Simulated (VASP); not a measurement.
CaB6 (cab6): the band gap from VASP (plane waves, PAW) at several levels of theory. Gaps are without spin-orbit coupling. Each level names its cell: its own relaxed one, PBE's, or the starting one. A gap is the smallest over the k-mesh and a band path; hybrids may have named points in place of the path, and GW has the mesh alone.

```tsv
level	band gap (eV)	error against measurement (eV)
LDA (own cell)	0 (metallic)	-1.00
PBE (own cell)	0 (metallic)	-1.00
PBEsol (own cell)	0 (metallic)	-1.00
r2SCAN (own cell)	0.01	-0.99
```

Measured: 1.00 eV (as given by Zhigang Wu et al., Physical Review B (2004), arXiv:cond-mat/0401246).

The cell of the LDA (own cell) run:

CaB6 has the cubic space group Pm-3m (No. 221), Pearson symbol cP7. Conventional cell: a = b = c = 4.088 Å, α = β = γ = 90.00°. Ca on 1a sees 24 B at 3.005 Å. B on 6f sees 1 B at 1.643 Å and 4 B at 1.728 Å and 4 Ca at 3.005 Å. (Neighbours: up to the widest gap in distance over summed covalent radii, below 1.35, at either atom; cation-cation and far metal-metal contacts left out.)

Only levels that ran to the end are used. Left out are those held back, those with too coarse a band path, GW runs whose mesh misses a band edge, hybrids' fits of cells that aren't cubic and levels without matching references; a question may draw on a part of the rest.

The compound is CaB6 in the cab6 structure.
